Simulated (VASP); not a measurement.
# Pb: convergence, energy along a vibration (SMASS = -2)

Pb, Fd-3m (no. 227), atoms displaced along the mode, 2 atoms in the cell. PBE, energy along a line of displacements; PAW potentials Pb_d (PBE set). VASP 6.6.1.

Wanted: harmonic frequency within 1 %.

Space group without the displacement: Fd-3m (no. 227); Mode: optical mode at Gamma along [111].

POSCAR:
```
Pb
1.0
    0.0000000000      3.4390000555      3.4390000555
    3.4390000555      0.0000000000      3.4390000555
    3.4390000555      3.4390000555      0.0000000000
Pb
2
Direct
    0.7466423364      0.7466423364      0.7466423364
    0.5033576636      0.5033576636      0.5033576636

    0.0057735027   0.0057735027   0.0057735027
   -0.0057735027  -0.0057735027  -0.0057735027
```

The series start from k mesh: 5 × 5 × 5; Cutoff (eV): 320; Step along the mode (Å): 0.02; Extrapolation between steps (IWAVPR): 11. Each series keeps the choices made before it, and each single choice may use up half of a tolerance.

## k mesh

| k mesh | Harmonic frequency (THz) | Time (s) |
|---|---|---|
| 2 × 2 × 2 | -3.381 | 31 |
| 3 × 3 × 3 | -2.734 | 32 |
| 4 × 4 × 4 | 0.6997 | 60 |
| 5 × 5 × 5 | 2.648 | 103 |
| 6 × 6 × 6 | 3.051 | 149 |
| 8 × 8 × 8 | 3.334 | 325 |
| 10 × 10 × 10 (reference) | 3.623 | 572 |

Chosen: 10 × 10 × 10; the next looser run is off by more than half of the tolerance, so convergence isn't shown beyond this value.

## Cutoff (eV)

| Cutoff (eV) | Harmonic frequency (THz) | Time (s) |
|---|---|---|
| 170 | 3.735 | 186 |
| 210 | 3.599 | 246 |
| 240 | 3.628 | 558 |
| 280 | 3.625 | 540 |
| 320 | 3.623 | 572 |
| 360 (reference) | 3.626 | 784 |

Chosen: 240, the loosest value from which every tighter one stays within half of the tolerance.

## All choices together

| Input | Harmonic frequency (THz) | Time (s) |
|---|---|---|
| defaults on a coarse mesh (naive) | -2.086 | 6.5 |
| chosen settings | 3.628 | 558 |
| reference settings throughout | 3.635 | 730 |

The chosen settings stay within the tolerance of the reference run, but the reference itself isn't shown to be converged in: k mesh.

## The input

INCAR:
```
ALGO = Normal
EDIFF = 1E-7
ENCUT = 240
GGA = PE
IBRION = 0
ISMEAR = 1
ISYM = 0
IWAVPR = 11
KPAR = 2
LASPH = T
LCHARG = F
LREAL = F
LWAVE = F
NELMIN = 4
NSW = 9
POTIM = 1
PREC = Accurate
SIGMA = 0.15
SMASS = -2
```

KPOINTS:
```
Automatic mesh
0
Gamma
  10 10 10
  0 0 0
```

Commands:
```
cat potpaw_PBE.64/Pb_d/POTCAR > POTCAR
mpirun -np 2 vasp_std > vasp.out
```

The chosen input took VASP 6.6.1 558 s on 2 cores (Intel Xeon Platinum 8124M @ 3.00GHz (Skylake/Cascade Lake)), a shared host.
